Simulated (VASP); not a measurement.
# P8Pt in VASP: further runs

Runs on P8Pt. Level: PBEsol. Tasks: single point.

Program: VASP 6.6.1. These are calculated values, not measurements. Logs are shortened: lines on timing, memory, paths and dates and some standing lists are left out, and cuts for length are marked.

## (1) The cell of the first run

The cell holds a slab with vacuum, 9 atoms: a = 3.317 Å, b = 5.406 Å, c = 26.783 Å, α = 90.00°, β = 90.00°, γ = 107.87°.

## (2) Single point, PBEsol

INCAR

```
SYSTEM = P8Pt
PREC = Accurate
ENCUT = 520
EDIFF = 1E-7
ISMEAR = 0
SIGMA = 0.1
LREAL = .False.
LASPH = .True.
NELM = 100
ALGO = Normal
ISIF = 2
LWAVE = .False.
LCHARG = .False.
LDIPOL = .True.
IDIPOL = 3
DIPOL = 0.5 0.5 0.478
GGA = PS
NBANDS = 35
```

KPOINTS

```
regular mesh
0
Gamma
  9 6 1
  0 0 0
```

POSCAR

```
P8Pt
1.0
    3.3174136595      0.0000000000      0.0000000000
   -1.6587068297      5.1453554183      0.0000000000
    0.0000000000      0.0000000000     26.7826170896
P Pt
8 1
Direct
    0.8947174794      0.7894349588      0.3173700304
    0.3947174794      0.7894349588      0.3728857518
    0.6052825206      0.2105650412      0.3957263359
    0.1052825206      0.2105650412      0.4512420574
    0.8866622902      0.7727546435      0.4584545273
    0.3536702921      0.7066166989      0.5128366865
    0.5589677114      0.1168628582      0.5414357019
    0.0893743387      0.1778451265      0.5914706604
    0.3393743387      0.1778451265      0.6631033266
```

Potentials or basis: VASP PAW PBE potentials, release 64 (P, Pt).

Command:

```
cat potpaw_PBE.64/P/POTCAR potpaw_PBE.64/Pt/POTCAR > POTCAR
mpirun -np 1 vasp_std > vasp.out
```

OUTCAR:

```text
SYSTEM = P8Pt
   PREC = Accurate
   ENCUT = 520
   EDIFF = 1E-7
   ISMEAR = 0
   LREAL = .False.
   LASPH = .True.
   NELM = 100
   ISIF = 2
   GGA = PS

 ion  position               nearest neighbor table
   1  0.895  0.789  0.317-   2 2.23   2 2.23
   2  0.395  0.789  0.373-   1 2.23   1 2.23   3 2.25   5 2.83   5 2.83
   3  0.605  0.211  0.396-   4 2.23   4 2.23   2 2.25
   4  0.105  0.211  0.451-   3 2.23   3 2.23   5 2.26
   5  0.887  0.773  0.458-   6 2.23   6 2.23   4 2.26   2 2.83   2 2.83
   6  0.354  0.707  0.513-   5 2.23   5 2.23   7 2.25
   7  0.559  0.117  0.541-   8 2.16   8 2.16   6 2.25
   8  0.089  0.178  0.591-   9 2.09   7 2.16   7 2.16   9 3.14
   9  0.339  0.178  0.663-   8 2.09   8 3.14

  LATTYP: Found a base centered orthorhombic cell.
 ALAT       =     3.3174136595
 B/A-ratio  =     3.1020282343
 C/A-ratio  =     8.0733426213

  Lattice vectors:

 A1 = (   1.6587068297,  -5.1453554183,   0.0000000000)
 A2 = (   1.6587068298,   5.1453554183,   0.0000000000)
 A3 = (   0.0000000000,   0.0000000000,  26.7826170896)

Analysis of symmetry for initial positions (statically):
=====================================================================
 Subroutine PRICEL returns:
 Original cell was already a primitive cell.

 Routine SETGRP: Setting up the symmetry group for a
 base centered orthorhombic supercell.

 Subroutine GETGRP returns: Found  1 space group operations
 (whereof  1 operations were pure point group operations)
 out of a pool of  8 trial point group operations.

The static configuration has the point symmetry C_1 .

Analysis of symmetry for dynamics (positions and initial velocities):
=====================================================================
 Subroutine PRICEL returns:
 Original cell was already a primitive cell.

 Routine SETGRP: Setting up the symmetry group for a
 base centered orthorhombic supercell.

 Subroutine GETGRP returns: Found  1 space group operations
 (whereof  1 operations were pure point group operations)
 out of a pool of  8 trial point group operations.

The dynamic configuration has the point symmetry C_1 .

 Subroutine INISYM returns: Found  1 space group operations
 (whereof  1 operations are pure point group operations),
 and found     1 'primitive' translations

----------------------------------------------------------------------------------------

                                     Primitive cell

  volume of cell :     457.1598

  direct lattice vectors                    reciprocal lattice vectors
     3.317413660  0.000000000  0.000000000     0.301439646  0.097175017  0.000000000
    -1.658706830  5.145355418  0.000000000     0.000000000  0.194350034  0.000000000
     0.000000000  0.000000000 26.782617090     0.000000000  0.000000000  0.037337651

  length of vectors
     3.317413660  5.406106799 26.782617090     0.316715715  0.194350034  0.037337651

  position of ions in fractional coordinates (direct lattice)
     0.894717479  0.789434959  0.317370030
     0.394717479  0.789434959  0.372885752
     0.605282521  0.210565041  0.395726336
     0.105282521  0.210565041  0.451242057
     0.886662290  0.772754644  0.458454527
     0.353670292  0.706616699  0.512836687
     0.558967711  0.116862858  0.541435702
     0.089374339  0.177845127  0.591470660
     0.339374339  0.177845127  0.663103327

  ion indices of the primitive-cell ions
   primitive index   ion index
                 1           1
                 2           2
                 3           3
                 4           4
                 5           5
                 6           6
                 7           7
                 8           8
                 9           9

----------------------------------------------------------------------------------------

 KPOINTS: regular mesh

Automatic generation of k-mesh.
 Grid dimensions read from file:
 generate k-points for:    9    6    1

 Generating k-lattice:

  Cartesian coordinates                     Fractional coordinates (reciprocal lattice)
     0.033493294  0.010797224  0.000000000     0.111111111 -0.000000000  0.000000000
     0.000000000  0.032391672  0.000000000     0.000000000  0.166666667  0.000000000
     0.000000000  0.000000000  0.037337651     0.000000000  0.000000000  1.000000000

  Length of vectors
     0.035190635  0.032391672  0.037337651

  Shift w.r.t. Gamma in fractional coordinates (k-lattice)
     0.000000000  0.000000000  0.000000000

 -----------------------------------------------------------------------------
|                                                                             |
|           W    W    AA    RRRRR   N    N  II  N    N   GGGG   !!!           |
|           W    W   A  A   R    R  NN   N  II  NN   N  G    G  !!!           |
|           W    W  A    A  R    R  N N  N  II  N N  N  G       !!!           |
|           W WW W  AAAAAA  RRRRR   N  N N  II  N  N N  G  GGG   !            |
|           WW  WW  A    A  R   R   N   NN  II  N   NN  G    G                |
|           W    W  A    A  R    R  N    N  II  N    N   GGGG   !!!           |
|                                                                             |
|     Your reciprocal lattice and k-lattice belong to different lattice       |
|     classes:                                                                |
|                                                                             |
|        The reciprocal lattice is base centered orthorhombic,                |
|        whereas your k-lattice is simple monoclinic.                         |
|                                                                             |
|     Results are often still useful ...                                      |
|                                                                             |
 -----------------------------------------------------------------------------

 WARNING: IBZKPT: internal override: KBLOWUP is changed to .FALSE.
      ... skipping the blow-up phase ...

 Subroutine IBZKPT returns following result:
 ===========================================

 Found     28 irreducible k-points:

 Following reciprocal coordinates:
            Coordinates               Weight
  0.000000  0.000000  0.000000      1.000000
  0.111111  0.000000  0.000000      2.000000
  0.222222  0.000000  0.000000      2.000000
  0.333333 -0.000000  0.000000      2.000000
  0.444444  0.000000  0.000000      2.000000
  0.000000  0.166667  0.000000      2.000000
[... 16 lines left out ...]
 -0.111111  0.333333  0.000000      2.000000
  0.000000  0.500000  0.000000      1.000000
 [... further k-points ...]
   k-points           NKPTS =     28   k-points in BZ     NKDIM =     28   number of bands    NBANDS=     35
   number of dos      NEDOS =    301   number of ions     NIONS =      9
   total plane-waves  NPLWV = 224000
   dimension x,y,z NGX =    28 NGY =   40 NGZ =  200
   dimension x,y,z NGXF=    56 NGYF=   80 NGZF=  400
   ions per type =               8   1
   NGX,Y,Z   is equivalent  to a cutoff of  14.03, 12.30, 12.41 a.u.
   NGXF,Y,Z  is equivalent  to a cutoff of  28.06, 24.60, 24.83 a.u.
 SYSTEM =  P8Pt
   PREC   = accura    normal or accurate (medium, high low for compatibility)
   ISTART =      0    job   : 0-new  1-cont  2-samecut
   ICHARG =      2    charge: 1-file 2-atom 10-const
   ISPIN  =      1    spin polarized calculation?
   LNONCOLLINEAR =      F non collinear calculations
   LSORBIT =      F    spin-orbit coupling
   LASPH  =      T    aspherical Exc in radial PAW
   ENCUT  =  520.0 eV  38.22 Ry    6.18 a.u.   6.17 10.05 49.80*2*pi/ulx,y,z
   NELM   =    100;   NELMIN=  2; NELMDL= -5     # of ELM steps
   EDIFF  = 0.1E-06   stopping-criterion for ELM
   LREAL  =      F    real-space projection
   EDIFFG = 0.1E-05   stopping-criterion for IOM
   NSW    =      0    number of steps for IOM
   IBRION =     -1    ionic relax: 0-MD 1-quasi-New 2-CG
   NFREE  =      0    steps in history (QN), initial steepest desc. (CG)
   ISIF   =      2    stress and relaxation
   ISYM   =      2    0-nonsym 1-usesym 2-fastsym
   POTIM  = 0.5000    time-step for ionic-motion
   TEBEG  =    0.0;   TEEND  =   0.0 temperature during run
   PSTRESS=    0.0 pullay stress
   NELECT =      50.0000    total number of electrons
   NUPDOWN=      -1.0000    fix difference up-down
   EMIN   =  10.00;   EMAX   =-10.00  energy-range for DOS
   EFERMI =   0.00;   METHOD = LEGACY
   ISMEAR =     0;   SIGMA  =   0.10  broadening in eV -4-tet -1-fermi 0-gaus
   EFERMI_NEDOS =   21; number of points for ismear=-14 and -15
   IALGO  =     38    algorithm
   IMIX   =      4    mixing-type and parameters
     AMIX     =   0.40;   BMIX     =  1.00
     AMIX_MAG =   1.60;   BMIX_MAG =  1.00
  volume/ion in A,a.u.               =      50.80       342.79
  Fermi-wavevector in a.u.,A,eV,Ry     =   0.782905  1.479475  8.339549  0.612940
  Thomas-Fermi vector in A             =   1.886724
   LORBIT       =      0    0 simple, 1 ext, 2 COOP (PROOUT), +10 PAW based schemes
   GGA     = PS    functional components
   LHFCALC =     F    Hartree Fock is set to
   AEXX    =    0.0000 exact exchange contribution
   IVDW    =     0    specifies the selected vdW correction
   LEPSILON=     F    determine dielectric tensor
   LRPA    =     F    only Hartree local field effects (RPA)
 non-spin polarized calculation
 Gauss-broadening in eV      SIGMA  =   0.10
  energy-cutoff  :      520.00
  volume of cell :      457.16
 maximum number of plane-waves:     12365
 NGX is ok and might be reduce to    28
   NGX = 13   NGY = 21   NGZ = 99

 dipolmoment           0.000000      0.000000      0.043408 electrons x Angstroem

 number of electron      50.0000002 magnetization

 dipolmoment           0.000000      0.000000     -0.053473 electrons x Angstroem

 Free energy of the ion-electron system (eV)
  ---------------------------------------------------
  ext. energy  EPLUGINS =         0.00000000
  ---------------------------------------------------
  free energy    TOTEN  =       -48.99371972 eV

  energy without entropy =      -48.96010496  energy(sigma->0) =      -48.97691234

 E-fermi :  -0.8679     XC(G=0):  -4.4180

 val. band max:       -0.8693572171   @ k =   0.4444   0.0000   0.0000
 cond. band min:      -0.8633164713   @ k =   0.2222   0.5000   0.0000
 fundamental gap:      0.0060407459
 Fermi energy:        -0.8678880691

 k-point     1 :       0.0000    0.0000    0.0000
  band No.  band energies     occupation
      1     -16.5237      2.00000
      2     -15.3074      2.00000
      3     -14.1441      2.00000
      4     -13.3343      2.00000
      5     -10.1724      2.00000
      6      -9.3958      2.00000
[... 27 lines left out ...]
     34       2.6939      0.00000
     35       3.4226      0.00000

 k-point     2 :       0.1111    0.0000    0.0000
  band No.  band energies     occupation
      1     -16.3658      2.00000
      2     -15.1593      2.00000
      3     -14.0049      2.00000
      4     -13.2102      2.00000
      5     -10.1546      2.00000
      6      -9.4760      2.00000
[... 27 lines left out ...]
     34       2.8792      0.00000
     35       3.0054      0.00000
[... 796 lines left out ...]
     34       2.5453      0.00000
     35       2.8827      0.00000

 k-point    24 :       0.0000    0.5000    0.0000
  band No.  band energies     occupation
      1     -16.1119      2.00000
      2     -15.1363      2.00000
      3     -14.4783      2.00000
      4     -13.9101      2.00000
      5     -10.5606      2.00000
      6     -10.1647      2.00000
[... 27 lines left out ...]
     34       2.0135      0.00000
     35       2.5825      0.00000

 [... further k-points ...]

------------------------ aborting loop because EDIFF is reached ----------------------------------------

 vacuum level on the upper side and lower side of the slab       (xc-potential included)        -0.293         0.255

  FORCE on cell =-STRESS in cart. coord.  units (eV):
  Direction    XX          YY          ZZ          XY          YZ          ZX
  --------------------------------------------------------------------------------------
  -------------------------------------------------------------------------------------
  Total       -6.2125328      0.8864379      0.0328585      0.0388016     -0.3729524      0.2866395
  in kB      -21.7726482      3.1066396      0.1151569      0.1359855     -1.3070614      1.0045661
  external PRESSURE =      -6.1836173 kB  Pullay stress =       0.0000000 kB

 VOLUME and BASIS-vectors are now :
 -----------------------------------------------------------------------------
  energy-cutoff  :      520.00
  volume of cell :      457.16
      direct lattice vectors                 reciprocal lattice vectors
     3.317413660  0.000000000  0.000000000     0.301439646  0.097175017  0.000000000
    -1.658706830  5.145355418  0.000000000     0.000000000  0.194350034  0.000000000
     0.000000000  0.000000000 26.782617090     0.000000000  0.000000000  0.037337651

 POSITION                                       TOTAL-FORCE (eV/Angst)
 -----------------------------------------------------------------------------------
      1.65871      4.06192      8.50000         0.004952     -0.050299      1.178198
      0.00000      4.06192      9.98686         0.013050      0.262619     -1.175745
      1.65871      1.08343     10.59859        -0.013209      0.255485     -0.396176
      0.00000      1.08343     12.08544         0.043711     -0.526911      0.202619
      1.65965      3.97610     12.27861         0.012591     -0.001303      0.079190
      0.00120      3.63579     13.73511        -0.007736     -0.179394      0.015909
      1.66049      0.60130     14.50107        -0.093630      0.067540     -0.466180
      0.00150      0.91508     15.84113        -0.166638      0.242818      0.450420
      0.83085      0.91508     17.75964         0.206910     -0.070554      0.111765
 -----------------------------------------------------------------------------------
    total drift:                                0.000041     -0.000016      0.000259

  FREE ENERGIE OF THE ION-ELECTRON SYSTEM (eV)
  ---------------------------------------------------
  free  energy   TOTEN  =       -48.9937197213 eV

  energy  without entropy=      -48.9601049644  energy(sigma->0) =      -48.97691234

 vacuum level on the upper side and lower side of the slab         3.861         4.428
```

Wall time 11 min (1 thread of Intel Xeon 6975P-C (Granite Rapids), shared host); peak memory 0.74 GiB.

Results:

```yaml
Free_energy: -48.9937 eV
Largest_force: 1.205 eV/Å
Band_gap_on_the_k_mesh: zero (bands 25 and 26 overlap by 0.21 eV)
```

Forces in eV/Å, atoms in the order of the input:
```
P    0.005 -0.050  1.178
P    0.013  0.263 -1.176
P   -0.013  0.255 -0.396
P    0.044 -0.527  0.203
P    0.013 -0.001  0.079
P   -0.008 -0.179  0.016
P   -0.094  0.068 -0.466
P   -0.167  0.243  0.450
Pt   0.207 -0.071  0.112
```

Caveat: the PAW data sets were made with another functional, which shifts forces and pressure a little; spin-orbit coupling is left out, which moves the levels of the heavy elements.

## (3) Single point, PBEsol

INCAR

```
SYSTEM = P8Pt
ALGO = Normal
DIPOL = 0.5 0.5 0.475
EDIFF = 1E-7
ENCUT = 520
GGA = PS
IDIPOL = 3
ISIF = 2
ISMEAR = 0
LASPH = .True.
LCHARG = .False.
LDIPOL = .True.
LREAL = .False.
LWAVE = .False.
NBANDS = 35
NELM = 60
PREC = Accurate
SIGMA = 0.1
```

KPOINTS

```
k-points
0
Gamma
  9 6 1
  0 0 0
```

Edit POSCAR of step 2 so:

```diff
@@ -16,2 +16,2 @@
     0.0893743387      0.1778451265      0.5914706604
-    0.3393743387      0.1778451265      0.6631033266
+    0.3393743387      0.9278451265      0.6329555160
```

Potentials or basis: VASP PAW PBE potentials, release 64 (P, Pt).

Command:

```
cat potpaw_PBE.64/P/POTCAR potpaw_PBE.64/Pt/POTCAR > POTCAR
mpirun -np 1 vasp_std > vasp.out
```

It took 12 min on 1 thread of Intel Xeon 6975P-C (Granite Rapids), shared host; peak memory 0.73 GiB.

The run converged. Its results:

* Free energy: -49.4741 eV
* Largest force: 2.358 eV/Å
* Band gap on the k mesh: zero (bands 25 and 26 overlap by 0.17 eV)

Forces in eV/Å, atoms in the order of the input:
```
P    0.008 -0.054  1.180
P    0.007  0.238 -1.179
P    0.016  0.303 -0.412
P   -0.015 -0.608  0.183
P    0.016 -0.031  0.033
P   -0.053  0.085  0.017
P    0.183 -0.615 -0.957
P   -1.427  1.519  1.102
Pt   1.266 -0.837  0.032
```

Levels at points of the mesh, in eV from the Fermi level:
```csv
k point,band 22,band 23,band 24,band 25,band 26,band 27,band 28,band 29
"(0.00, 0.00, 0.00)",-1.23,-0.91,-0.36,-0.21,0.88,1.29,1.69,2.02
"(0.00, 0.50, 0.00)",-1.17,-0.98,-0.42,-0.32,0.30,0.64,1.43,1.98
```

Caveat: the PAW data sets were made with another functional, which shifts forces and pressure a little; spin-orbit coupling is left out, which moves the levels of the heavy elements.
